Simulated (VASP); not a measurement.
FeP2, 6 atoms in the cell. The typed cell holds 6 atoms: a = 4.918 Å, b = 5.627 Å, c = 2.715 Å, α = 90.00°, β = 90.00°, γ = 90.00°. The cell comes from a database or a generator and needn't be the stable form of this composition. The cell isn't the ideal one: atoms moved at random, drawn with an rms of 0.05 Å.

```yaml
Program: VASP 6.6.1
Task: single point
Functional: PBE
Potentials_or_basis: VASP PAW PBE potentials, release 64 (Fe, P)
Cutoff: 520 eV
k_mesh: 6 × 5 × 10
Occupations: fermi-dirac, width 0.05 eV
Spin: collinear spin, ferromagnetic start
Starting_moments: "[3.0, 3.0, 0.0, 0.0, 0.0, 0.0] μB"
Further_INCAR_settings: ALGO = Normal; EDIFF = 1e-07; NBANDS = 31
```

Potentials or basis: VASP PAW PBE potentials, release 64 (Fe, P).

Command:

```sh
$ cat potpaw_PBE.64/Fe/POTCAR potpaw_PBE.64/P/POTCAR > POTCAR
$ mpirun -np 1 vasp_std > vasp.out
```

Hardware: 1 thread of Intel(R) Xeon(R) Platinum 8488C (Sapphire Rapids), with other jobs on the host.

Question: Estimate the wall time of this run.

Answer: It took 9.6 min on 1 thread of Intel(R) Xeon(R) Platinum 8488C (Sapphire Rapids) (shared host), peak memory 0.56 GiB. Counts: scf iterations 20, k points 152.
